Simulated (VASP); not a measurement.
# Band-edge properties of K2Te, part 5 of 8

Wanted: where the band edges of K2Te lie, how heavy the carriers are and how strain moves the gap. The start is a cell from a database of measured crystal structures.

VASP 6.6.1, plane waves and PAW; the level of theory is named at each step.

So far, least gap on mesh and path (eV): step 3 (bands on a dense mesh, LDA) 1.97; step 5 (bands with spin-orbit coupling, LDA, spin-orbit coupling) 1.76.

The database entry behind the starting cell differs from later determinations by our own check (0.1 to 0.3 % short, probably kX units), so it need not match the best structure at ambient conditions.

## 7. Dielectric tensor, Born charges and zone-centre modes (continued)

Level of this step: LDA; plane waves and PAW (K_sv, Te) (VASP).

From OUTCAR (step 7):

```text
   k-points           NKPTS =     29   k-points in BZ     NKDIM =     29   number of bands    NBANDS=     18

   NELECT =      24.0000    total number of electrons

  Total       -0.9578130     -0.9578130     -0.9578130      0.0000000      0.0000000      0.0000000
  in kB      -11.3307539    -11.3307539    -11.3307539      0.0000000      0.0000000      0.0000000
  external PRESSURE =     -11.3307539 kB  Pullay stress =       0.0000000 kB

 POSITION                                       TOTAL-FORCE (eV/Angst)
 -----------------------------------------------------------------------------------
      2.03800      2.03800      2.03800        -0.000000     -0.000000     -0.000000
      6.11400      6.11400      6.11400         0.000000      0.000000      0.000000
      0.00000      0.00000      0.00000        -0.000000     -0.000000     -0.000000
 -----------------------------------------------------------------------------------
    total drift:                                0.000000     -0.000000      0.000000

 MACROSCOPIC STATIC DIELECTRIC TENSOR (including local field effects in DFT)
 ------------------------------------------------------
           3.589623    -0.000000    -0.000000
           0.000000     3.589623     0.000000
          -0.000000     0.000000     3.589623
 ------------------------------------------------------

 PIEZOELECTRIC TENSOR (including local field effects)  for field in x, y, z        (C/m^2)
          XX          YY          ZZ          XY          YZ          ZX
  --------------------------------------------------------------------------------
  x     0.00000     0.00000     0.00000     0.00000     0.00000     0.00000
  y     0.00000     0.00000     0.00000     0.00000     0.00000     0.00000
  z     0.00000     0.00000     0.00000     0.00000     0.00000     0.00000

 BORN EFFECTIVE CHARGES (including local field effects) (in |e|, cummulative output)
 ---------------------------------------------------------------------------------
 ion    1
    1     0.96100     0.00000    -0.00000
    2    -0.00000     0.96100     0.00000
    3     0.00000     0.00000     0.96100
 ion    2
    1     0.96100     0.00000    -0.00000
    2    -0.00000     0.96100     0.00000
    3     0.00000     0.00000     0.96100
 ion    3
    1    -1.92200     0.00000     0.00000
    2    -0.00000    -1.92200     0.00000
    3     0.00000    -0.00000    -1.92200

 Eigenvectors and eigenvalues of the dynamical matrix
 ----------------------------------------------------

   1 f  =    3.127888 THz    19.653102 2PiTHz  104.335126 cm-1    12.935901 meV
             X         Y         Z           dx          dy          dz
      2.038000  2.038000  2.038000    -0.349506   -0.614691   -0.000000
      6.114000  6.114000  6.114000     0.349506    0.614691    0.000000
      0.000000  0.000000  0.000000    -0.000000   -0.000000    0.000000

   2 f  =    3.127888 THz    19.653102 2PiTHz  104.335126 cm-1    12.935901 meV
             X         Y         Z           dx          dy          dz
      2.038000  2.038000  2.038000     0.000000   -0.000000   -0.707107
      6.114000  6.114000  6.114000    -0.000000   -0.000000    0.707107
      0.000000  0.000000  0.000000    -0.000000    0.000000   -0.000000

   3 f  =    3.127888 THz    19.653102 2PiTHz  104.335126 cm-1    12.935901 meV
             X         Y         Z           dx          dy          dz
      2.038000  2.038000  2.038000    -0.614691    0.349506   -0.000000
      6.114000  6.114000  6.114000     0.614691   -0.349506    0.000000
      0.000000  0.000000  0.000000    -0.000000   -0.000000    0.000000

   4 f  =    2.915924 THz    18.321292 2PiTHz   97.264759 cm-1    12.059288 meV
             X         Y         Z           dx          dy          dz
      2.038000  2.038000  2.038000    -0.499692   -0.241838    0.046877
      6.114000  6.114000  6.114000    -0.499692   -0.241838    0.046877
      0.000000  0.000000  0.000000     0.552359    0.267327   -0.051818

   5 f  =    2.915924 THz    18.321292 2PiTHz   97.264759 cm-1    12.059288 meV
             X         Y         Z           dx          dy          dz
      2.038000  2.038000  2.038000    -0.239194    0.501681    0.038441
      6.114000  6.114000  6.114000    -0.239194    0.501681    0.038441
      0.000000  0.000000  0.000000     0.264405   -0.554558   -0.042493

   6 f  =    2.915924 THz    18.321292 2PiTHz   97.264759 cm-1    12.059288 meV
             X         Y         Z           dx          dy          dz
      2.038000  2.038000  2.038000    -0.058900    0.014353   -0.553805
      6.114000  6.114000  6.114000    -0.058900    0.014353   -0.553805
      0.000000  0.000000  0.000000     0.065108   -0.015866    0.612176

   7 f/i=    0.002159 THz     0.013567 2PiTHz    0.072023 cm-1     0.008930 meV
             X         Y         Z           dx          dy          dz
      2.038000  2.038000  2.038000     0.423266   -0.101572   -0.012396
      6.114000  6.114000  6.114000     0.423266   -0.101572   -0.012396
      0.000000  0.000000  0.000000     0.765816   -0.183775   -0.022428

   8 f/i=    0.002159 THz     0.013567 2PiTHz    0.072023 cm-1     0.008930 meV
             X         Y         Z           dx          dy          dz
      2.038000  2.038000  2.038000     0.051867    0.258441   -0.346617
      6.114000  6.114000  6.114000     0.051867    0.258441   -0.346617
      0.000000  0.000000  0.000000     0.093844    0.467597   -0.627134

   9 f/i=    0.002159 THz     0.013567 2PiTHz    0.072023 cm-1     0.008930 meV
             X         Y         Z           dx          dy          dz
      2.038000  2.038000  2.038000    -0.088206   -0.335435   -0.263302
      6.114000  6.114000  6.114000    -0.088206   -0.335435   -0.263302
      0.000000  0.000000  0.000000    -0.159592   -0.606902   -0.476393

 MACROSCOPIC STATIC DIELECTRIC TENSOR IONIC CONTRIBUTION
 ------------------------------------------------------
           2.928677     0.000000     0.000000
           0.000000     2.928677     0.000000
           0.000000     0.000000     2.928677
 ------------------------------------------------------

 ELASTIC MODULI CONTR FROM IONIC RELAXATION (kBar)
 Direction    XX          YY          ZZ          XY          YZ          ZX
 --------------------------------------------------------------------------------
 XX          -0.0000      0.0000      0.0000     -0.0000      0.0000     -0.0000
 YY           0.0000     -0.0000      0.0000     -0.0000     -0.0000      0.0000
 ZZ           0.0000      0.0000     -0.0000      0.0000      0.0000      0.0000
 XY          -0.0000     -0.0000      0.0000    -15.0622     -0.0000      0.0000
 YZ           0.0000     -0.0000      0.0000     -0.0000    -15.0622     -0.0000
 ZX          -0.0000      0.0000      0.0000     -0.0000     -0.0000    -15.0622
 --------------------------------------------------------------------------------

 PIEZOELECTRIC TENSOR IONIC CONTR  for field in x, y, z        (C/m^2)
          XX          YY          ZZ          XY          YZ          ZX
  --------------------------------------------------------------------------------
  x     0.00000    -0.00000     0.00000    -0.00000    -0.00000     0.00000
  y     0.00000    -0.00000    -0.00000     0.00000    -0.00000     0.00000
  z    -0.00000     0.00000     0.00000    -0.00000     0.00000    -0.00000

[... 7 parts as in an earlier step ...]

[... 3 further parts left out ...]
```

Energies printed during the response cycles are not total energies of the cell. The dielectric response converges more slowly with the mesh than energies do, so tensor and charges may still move on a finer one.

This step gave:

| Item | Value |
| --- | --- |
| bands | 18 |
| irreducible k-points | 29 |
| pressure of the cell | -1.133 GPa |
| largest force of the cell | 0 eV/Å |
| Fermi energy | -0.3112 eV |
| valence top at k | 0.5, 0, 0 |

Electronic dielectric tensor with local fields:

```
3.59 0.00 0.00
0.00 3.59 0.00
0.00 0.00 3.59
```

Ionic part of the static dielectric tensor:

```
2.93 0.00 0.00
0.00 2.93 0.00
0.00 0.00 2.93
```

Born effective charge (e), principal values of the symmetric part by kind of site:

```
atom  atoms with these values    low  middle   high   mean
  K1                        2   0.96    0.96   0.96   0.96
 Te3                        1  -1.92   -1.92  -1.92  -1.92
```

In full for Te3:

```
-1.92  0.00  0.00
 0.00 -1.92  0.00
 0.00  0.00 -1.92
```

Lines of the infrared spectrum (strongest = 100):

```
position (cm⁻¹)  lines merged  squared mode dipole, relative
             97             3                            100
            104             3                            0.0
```

Transverse limit, no LO-TO splitting. Modes at Γ, with each element's share of the kinetic energy:

```
mode  frequency (cm⁻¹)  symmetry      IR  K %  Te %
   1              -0.1  acoustic  4.2e-8   38    62
   2              -0.1  acoustic  4.2e-8   38    62
   3              -0.1  acoustic  4.2e-8   38    62
   4              97.3       T1u   0.076   62    38
   5              97.3       T1u   0.076   62    38
   6              97.3       T1u   0.076   62    38
   7             104.3       T2g       0  100     0
   8             104.3       T2g       0  100     0
   9             104.3       T2g       0  100     0
```

Displacements in mode 4 (97.3 cm⁻¹), the largest set to 1:
```
K1  -0.11  0.03 -1.00
K2  -0.11  0.03 -1.00
Te3  0.07 -0.02  0.61
```

Displacements in mode 8 (104.3 cm⁻¹), the largest set to 1:
```
K1   0.00  0.00 -1.00
K2   0.00  0.00  1.00
Te3  0.00  0.00  0.00
```

## 8. Bands on the mesh of the strain series

The unstrained gap is taken on the mesh of the strained cells, so that mesh errors cancel.

File INCAR:

```
SYSTEM = K2Te
PREC = Accurate
ENCUT = 400
EDIFF = 1E-06
NELM = 100
ISMEAR = 0
SIGMA = 0.02
LREAL = .FALSE.
ALGO = Normal
GGA = CA
NBANDS = 25
LORBIT = 11
LWAVE = .FALSE.
LCHARG = .FALSE.
KPAR = 4
ISIF = 2
```

File POSCAR:

```
K2Te
1.0
    0.0000000000      4.0760000000      4.0760000000
    4.0760000000      0.0000000000      4.0760000000
    4.0760000000      4.0760000000      0.0000000000
K Te
2 1
Direct
    0.2500000000      0.2500000000      0.2500000000
    0.7500000000      0.7500000000      0.7500000000
    0.0000000000      0.0000000000      0.0000000000
```

File KPOINTS:

```
Automatic mesh
0
Gamma
6 6 6
0 0 0
```

File KPOINTS_OPT:

```
Line mode
16
Line-mode
Reciprocal
  0.00000000   0.00000000   0.00000000 GAMMA
  0.50000000   0.00000000   0.50000000 X

  0.50000000   0.00000000   0.50000000 X
  0.50000000   0.25000000   0.75000000 W

  0.50000000   0.25000000   0.75000000 W
  0.37500000   0.37500000   0.75000000 K

  0.37500000   0.37500000   0.75000000 K
  0.00000000   0.00000000   0.00000000 GAMMA

  0.00000000   0.00000000   0.00000000 GAMMA
  0.50000000   0.50000000   0.50000000 L

  0.50000000   0.50000000   0.50000000 L
  0.62500000   0.25000000   0.62500000 U

  0.62500000   0.25000000   0.62500000 U
  0.50000000   0.25000000   0.75000000 W

  0.50000000   0.25000000   0.75000000 W
  0.50000000   0.50000000   0.50000000 L

  0.50000000   0.50000000   0.50000000 L
  0.37500000   0.37500000   0.75000000 K

  0.62500000   0.25000000   0.62500000 U
  0.50000000   0.00000000   0.50000000 X
```

PAW data sets: K_sv and Te (LDA family, release 64).

Run with:

```sh
mpirun -np 4 vasp_std
```

What it wrote:

```text
[... set-up lines as in an earlier step ...]
 entering main loop
       N       E                     dE             d eps       ncg     rms          rms(c)
DAV:   1     0.131100953437E+03    0.13110E+03   -0.87184E+03   800   0.645E+02
DAV:   2     0.192106744883E+00   -0.13091E+03   -0.12696E+03   950   0.226E+02
DAV:   3    -0.960318049402E+01   -0.97953E+01   -0.97466E+01  1552   0.429E+01
DAV:   4    -0.987998461913E+01   -0.27680E+00   -0.27662E+00  1144   0.692E+00
DAV:   5    -0.989384464347E+01   -0.13860E-01   -0.13859E-01  1336   0.106E+00    0.481E+00
DAV:   6    -0.931718363668E+01    0.57666E+00   -0.76054E-01   958   0.226E+00    0.379E+00
DAV:   7    -0.921617437762E+01    0.10101E+00   -0.50382E-01  1064   0.166E+00    0.195E+00
DAV:   8    -0.921864544384E+01   -0.24711E-02   -0.78214E-02  1067   0.994E-01    0.383E-01
DAV:   9    -0.921740125370E+01    0.12442E-02   -0.23347E-02   998   0.387E-01    0.144E-01
DAV:  10    -0.921734765284E+01    0.53601E-04   -0.80606E-03   985   0.256E-01    0.651E-02
DAV:  11    -0.921715574345E+01    0.19191E-03   -0.99820E-04  1077   0.963E-02    0.631E-02
DAV:  12    -0.921716004688E+01   -0.43034E-05   -0.13039E-04  1109   0.314E-02    0.105E-02
DAV:  13    -0.921716372426E+01   -0.36774E-05   -0.22678E-05   927   0.122E-02    0.864E-03
DAV:  14    -0.921716195877E+01    0.17655E-05   -0.10526E-05   886   0.858E-03    0.744E-03
DAV:  15    -0.921716197370E+01   -0.14925E-07   -0.86165E-07   768   0.328E-03
   1 F= -.92171620E+01 E0= -.92171620E+01  d E =-.342497E-42
 Start KPOINTS_OPT (optional k-point list driver)
k-point batch [1-16\160]
       N       E                     dE             ncg
DAV:   1    -0.262964506201E+04   -0.71954E+04      808
DAV:   2    -0.462771157898E+04   -0.19981E+04      950
DAV:   3    -0.477987375536E+04   -0.15216E+03     1576
DAV:   4    -0.478419635893E+04   -0.43226E+01     1120
DAV:   5    -0.478445539353E+04   -0.25903E+00     1359
DAV:   6    -0.478445763993E+04   -0.22464E-02     1104
DAV:   7    -0.478445770903E+04   -0.69096E-04     1359
DAV:   8    -0.478445771100E+04   -0.19723E-05     1088
DAV:   9    -0.478445771106E+04   -0.64245E-07      920
[...]
k-point batch [145-160\160]
       N       E                     dE             ncg
DAV:   1    -0.264204690940E+04   -0.11234E+05      800
DAV:   2    -0.463422400136E+04   -0.19922E+04      946
DAV:   3    -0.478854432599E+04   -0.15432E+03     1567
DAV:   4    -0.479259447465E+04   -0.40501E+01     1144
DAV:   5    -0.479275377256E+04   -0.15930E+00     1328
DAV:   6    -0.479275607178E+04   -0.22992E-02     1168
DAV:   7    -0.479275612214E+04   -0.50357E-04     1328
DAV:   8    -0.479275612300E+04   -0.85347E-06     1104
```

The job ended after 27 s (4 MPI ranks of Intel Xeon 6975P-C (Granite Rapids), shared host; peak memory 0.92 GiB; 1.8 min of CPU time).

OUTCAR, selected parts (step 8):

```text
   k-points           NKPTS =     16   k-points in BZ     NKDIM =     16   number of bands    NBANDS=     25

   NELECT =      24.0000    total number of electrons

 E-fermi :  -0.2087

 k-point     1 :       0.0000    0.0000    0.0000
  band No.  band energies     occupation
    ...
      8     -13.2281      2.00000
      9      -8.9886      2.00000
     10      -0.4578      2.00000
     11      -0.4578      2.00000
     12      -0.4578      2.00000
     13       1.5737      0.00000
     14       4.4406      0.00000
     15       4.4406      0.00000
     16       5.9803      0.00000
     17       5.9803      0.00000
    ...

  Total       -0.9602749     -0.9602749     -0.9602749     -0.0000000     -0.0000000     -0.0000000
  in kB      -11.3598774    -11.3598774    -11.3598774     -0.0000000     -0.0000000     -0.0000000
  external PRESSURE =     -11.3598774 kB  Pullay stress =       0.0000000 kB

 POSITION                                       TOTAL-FORCE (eV/Angst)
 -----------------------------------------------------------------------------------
      2.03800      2.03800      2.03800        -0.000000      0.000000      0.000000
      6.11400      6.11400      6.11400         0.000000     -0.000000     -0.000000
      0.00000      0.00000      0.00000        -0.000000     -0.000000      0.000000
 -----------------------------------------------------------------------------------
    total drift:                                0.000000     -0.000000      0.000000

  FREE ENERGIE OF THE ION-ELECTRON SYSTEM (eV)
  ---------------------------------------------------
  free  energy   TOTEN  =        -9.2171619737 eV

  energy  without entropy=       -9.2171619737  energy(sigma->0) =       -9.21716197

[... 8 parts as in an earlier step ...]

[... 8 further parts left out ...]
```

Numbers from this step:

```yaml
scf_cycles: 15
bands: 25
irreducible_k_points: 16
free_energy_toten: -9.217 eV
fermi_energy: -0.2087 eV
pressure: -1.136 GPa
least_gap_on_mesh_and_path: 1.973 eV
least_direct_gap_on_mesh_and_path: 2.032 eV
```

Electronic bands along the path, in eV, zero at the valence-band top; v1 is the highest filled band, c1 the lowest empty one:

```
          point     v4     v3     v2     v1    c1    c2    c3    c4
              Γ  -8.59  -0.06  -0.06  -0.06  1.97  4.84  4.84  6.38
0.53 of the way  -8.49  -0.61  -0.04  -0.04  3.28  4.36  4.90  5.28
              X  -8.41  -0.82  -0.02  -0.02  2.98  4.13  5.84  6.23
0.53 of the way  -8.41  -0.71  -0.18  -0.04  3.14  4.37  5.54  5.86
              W  -8.41  -0.46  -0.46  -0.05  3.29  4.89  4.89  5.48
0.47 of the way  -8.42  -0.58  -0.34  -0.04  3.28  4.59  5.24  5.57
              K  -8.42  -0.63  -0.29  -0.01  3.27  4.43  5.59  5.68
0.47 of the way  -8.49  -0.56  -0.14  -0.01  3.48  4.54  4.78  5.38
              Γ  -8.59  -0.06  -0.06  -0.06  1.97  4.84  4.84  6.38
0.47 of the way  -8.53  -0.47  -0.03  -0.03  2.89  4.82  4.82  5.63
              L  -8.45  -0.75   0.00   0.00  3.79  4.49  4.86  4.86
0.47 of the way  -8.44  -0.67  -0.18   0.00  3.83  4.20  5.06  5.18
              U  -8.42  -0.63  -0.29  -0.01  3.27  4.43  5.59  5.68
0.47 of the way  -8.42  -0.59  -0.33  -0.03  3.28  4.55  5.29  5.59
              W  -8.41  -0.46  -0.46  -0.05  3.29  4.89  4.89  5.48
0.53 of the way  -8.44  -0.64  -0.22  -0.01  3.74  4.31  5.13  5.14
              L  -8.45  -0.75   0.00   0.00  3.79  4.49  4.86  4.86
0.47 of the way  -8.44  -0.67  -0.18   0.00  3.83  4.20  5.06  5.18
              K  -8.42  -0.63  -0.29  -0.01  3.27  4.43  5.59  5.68
      jump to U  -8.42  -0.63  -0.29  -0.01  3.27  4.43  5.59  5.68
0.47 of the way  -8.42  -0.76  -0.12  -0.02  3.07  4.24  5.84  5.94
              X  -8.41  -0.82  -0.02  -0.02  2.98  4.13  5.84  6.23
```

Of the projections kept (K, Te), the largest for each band there; the rest of the weight can lie on other orbitals:

```
point       v4       v3       v2       v1       c1       c2       c3       c4
    Γ  Te 0.99  Te 0.93  Te 0.93  Te 0.93  Te 0.57   K 0.90   K 0.90   K 0.70
    X  Te 0.97  Te 0.90  Te 0.92  Te 0.92   K 0.85   K 0.86   K 1.00  Te 0.69
    W  Te 0.97  Te 0.90  Te 0.90  Te 0.91   K 0.71   K 0.66   K 0.66   K 0.79
    K  Te 0.97  Te 0.90  Te 0.90  Te 0.92   K 0.74   K 0.69  Te 0.52   K 0.83
    Γ  Te 0.99  Te 0.93  Te 0.93  Te 0.93  Te 0.57   K 0.90   K 0.90   K 0.70
    L  Te 0.97  Te 0.88  Te 0.93  Te 0.93   K 0.62  Te 0.61   K 0.86   K 0.86
```

The value for the least gap on mesh and path stays at 1.97 eV, as in step 3 (changed since: k-mesh 6×6×6 and points per path segment 16).

(Continued in part 6 of 8.)

[Lines on the potential files, build, host, timing and source positions are cut from VASP's logs without a mark.]

[Logs are printed without paths, hosts, clocks, repeated set-up lines and the standing remarks that a program may print on its own settings, such as how far it seeks lower states.]

[Hosts, paths, dates, database ids (printed as entryN), source tags and the programs' standing remarks are cut or masked in the printed files.]

[In band tables of VASP the shares of atoms and orbitals are scaled to a sum of 1 inside the atoms' spheres.]
